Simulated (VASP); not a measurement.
# ZnSe (F-43m) in VASP: notebook, part 2 of 2

VASP 6.6.1. Earlier steps stand in the parts before.

## 3. Single point, r2SCAN+rVV10

This run uses another cell than the first one, of 22.76 Å³/atom.

POSCAR reads:

```
ZnSe
1.0
    0.0000000000      2.8338000000      2.8338000000
    2.8338000000      0.0000000000      2.8338000000
    2.8338000000      2.8338000000      0.0000000000
Zn Se
1 1
Direct
    0.0000000000      0.0000000000      0.0000000000
    0.2500000000      0.2500000000      0.2500000000
```

INCAR.step1 reads:

```
  PREC = Accurate
  ENCUT = 550
  ISMEAR = 0
  SIGMA = 0.1
  LREAL = F
  LASPH = T
  NELM = 120
  NBANDS = 16
  GGA = PE
  ALGO = Normal
  EDIFF = 1E-5
  LWAVE = T
  LCHARG = F
  GGA_COMPAT = F
```

INCAR.step2 reads:

```
  PREC = Accurate
  ENCUT = 550
  EDIFF = 1E-6
  ISMEAR = 0
  SIGMA = 0.1
  LREAL = F
  LASPH = T
  NELM = 120
  ALGO = Normal
  ISIF = 2
  LWAVE = F
  LCHARG = T
  METAGGA = R2SCAN
  LMIXTAU = T
  LUSE_VDW = T
  IVDW_NL = 2
  BPARAM = 11.95
  CPARAM = 0.0093
  LELF = T
  LVHAR = T
  NBANDS = 16
  ISTART = 1
  GGA_COMPAT = F
```

KPOINTS reads:

```
Automatic mesh
0
Gamma
  6 6 6
```

Potentials or basis: VASP PAW PBE potentials, release 64 (Zn, Se).

On the command line:

```sh
$ cat potpaw_PBE.64/Zn/POTCAR potpaw_PBE.64/Se/POTCAR > POTCAR
$ cp INCAR.step1 INCAR
$ mpirun -np 1 vasp_std > vasp.out
$ cp INCAR.step2 INCAR
$ mpirun -np 1 vasp_std > vasp.out
```

OUTCAR:

```text
PREC = Accurate
   ENCUT = 550
   EDIFF = 1E-6
   ISMEAR = 0
   LREAL = F
   LASPH = T
   NELM = 120
   ISIF = 2
   METAGGA = R2SCAN
   IVDW_NL = 2
   BPARAM = 11.95
   ISTART = 1

 ion  position               nearest neighbor table
   1  0.000  0.000  0.000-   2 2.45   2 2.45   2 2.45   2 2.45
   2  0.250  0.250  0.250-   1 2.45   1 2.45   1 2.45   1 2.45

  LATTYP: Found a face centered cubic cell.
 ALAT       =     5.6676000000
[... 483 lines left out ...]
     15      15.7309      0.00000
     16      16.2207      0.00000

------------------------ aborting loop because EDIFF is reached ----------------------------------------

  FORCE on cell =-STRESS in cart. coord.  units (eV):
  Direction    XX          YY          ZZ          XY          YZ          ZX
  --------------------------------------------------------------------------------------
  -------------------------------------------------------------------------------------
  Total       -0.2010463     -0.2010463     -0.2010463      0.0000000      0.0000000      0.0000000
  in kB       -7.0773246     -7.0773246     -7.0773246      0.0000000      0.0000000      0.0000000
  external PRESSURE =      -7.0773246 kB  Pullay stress =       0.0000000 kB

 VOLUME and BASIS-vectors are now :
 -----------------------------------------------------------------------------
  energy-cutoff  :      550.00
  volume of cell :       45.51
      direct lattice vectors                 reciprocal lattice vectors
     0.000000000  2.833800000  2.833800000    -0.176441527  0.176441527  0.176441527
     2.833800000  0.000000000  2.833800000     0.176441527 -0.176441527  0.176441527
     2.833800000  2.833800000  0.000000000     0.176441527  0.176441527 -0.176441527

 POSITION                                       TOTAL-FORCE (eV/Angst)
 -----------------------------------------------------------------------------------
      0.00000      0.00000      0.00000        -0.000000     -0.000000     -0.000000
      1.41690      1.41690      1.41690         0.000000      0.000000      0.000000
 -----------------------------------------------------------------------------------
    total drift:                                0.000000      0.000000      0.000000

  FREE ENERGIE OF THE ION-ELECTRON SYSTEM (eV)
  ---------------------------------------------------
  free  energy   TOTEN  =       -24.3714507291 eV

  energy  without entropy=      -24.3714507291  energy(sigma->0) =      -24.37145073
```

OUTCAR.step1:

```text
PREC = Accurate
   ENCUT = 550
   ISMEAR = 0
   LREAL = F
   LASPH = T
[... 514 lines left out ...]
 -----------------------------------------------------------------------------------
      0.00000      0.00000      0.00000         0.000000      0.000000     -0.000000
      1.41690      1.41690      1.41690        -0.000000     -0.000000      0.000000
 -----------------------------------------------------------------------------------
    total drift:                                0.000000      0.000000      0.000000

  FREE ENERGIE OF THE ION-ELECTRON SYSTEM (eV)
  ---------------------------------------------------
  free  energy   TOTEN  =        -6.0147570091 eV

  energy  without entropy=       -6.0147570091  energy(sigma->0) =       -6.01475701
```

OSZICAR.step1:

```text
N       E                     dE             d eps       ncg     rms          rms(c)
DAV:   1     0.867598620791E+02    0.86760E+02   -0.89758E+03   512   0.131E+03
DAV:   2    -0.714775881338E+00   -0.87475E+02   -0.81903E+02   568   0.251E+02
DAV:   3    -0.625885174284E+01   -0.55441E+01   -0.55239E+01   656   0.612E+01
DAV:   4    -0.630455162989E+01   -0.45700E-01   -0.45691E-01   568   0.600E+00
DAV:   5    -0.630476186559E+01   -0.21024E-03   -0.21023E-03   680   0.369E-01    0.475E+00
DAV:   6    -0.603373904666E+01    0.27102E+00   -0.53061E-01   720   0.239E+01    0.363E+00
DAV:   7    -0.601457910395E+01    0.19160E-01   -0.15715E-01   560   0.350E+00    0.154E+00
DAV:   8    -0.601441103544E+01    0.16807E-03   -0.43483E-03   680   0.658E-01    0.453E-01
DAV:   9    -0.601465463783E+01   -0.24360E-03   -0.10825E-03   568   0.252E-01    0.672E-02
DAV:  10    -0.601476288895E+01   -0.10825E-03   -0.19035E-04   608   0.106E-01    0.212E-02
DAV:  11    -0.601475700915E+01    0.58798E-05   -0.35824E-05   600   0.537E-02
   1 F= -.60147570E+01 E0= -.60147570E+01  d E =-.829788E-11
```

It took 96 s on 1 thread of Intel Xeon 8481C, shared host; peak memory 0.32 GiB.

Results:

```
Free energy            : -24.3715 eV
Pressure               : -0.7 GPa
Band gap on the k mesh : 1.82 eV
```

Caveat: the PAW data sets were made with another functional, which shifts forces and pressure a little.

## 4. How close it comes

Step 2. Measured gap of ZnSe: 2.695 eV (an exciton energy, a little under the gap; 300 K; “Alloy Disordering Effects on the Thermal Conductivity and Energy Gap Temperature Dependence of Cd1−xZnxSe Ternary Crystals Grown by the Bridgman Method”, 2023, pmc:10253836). This calculation gives 1.89 eV (-0.81 eV). Spin-orbit coupling on Se is left out. The value is that of r2SCAN+rVV10, without temperature or zero-point motion.

Step 3. Measured gap of ZnSe: 2.695 eV (an exciton energy, a little under the gap; 300 K; “Alloy Disordering Effects on the Thermal Conductivity and Energy Gap Temperature Dependence of Cd1−xZnxSe Ternary Crystals Grown by the Bridgman Method”, 2023, pmc:10253836). This calculation gives 1.82 eV (-0.87 eV). Spin-orbit coupling on Se is left out. The value is that of r2SCAN+rVV10, without temperature or zero-point motion.
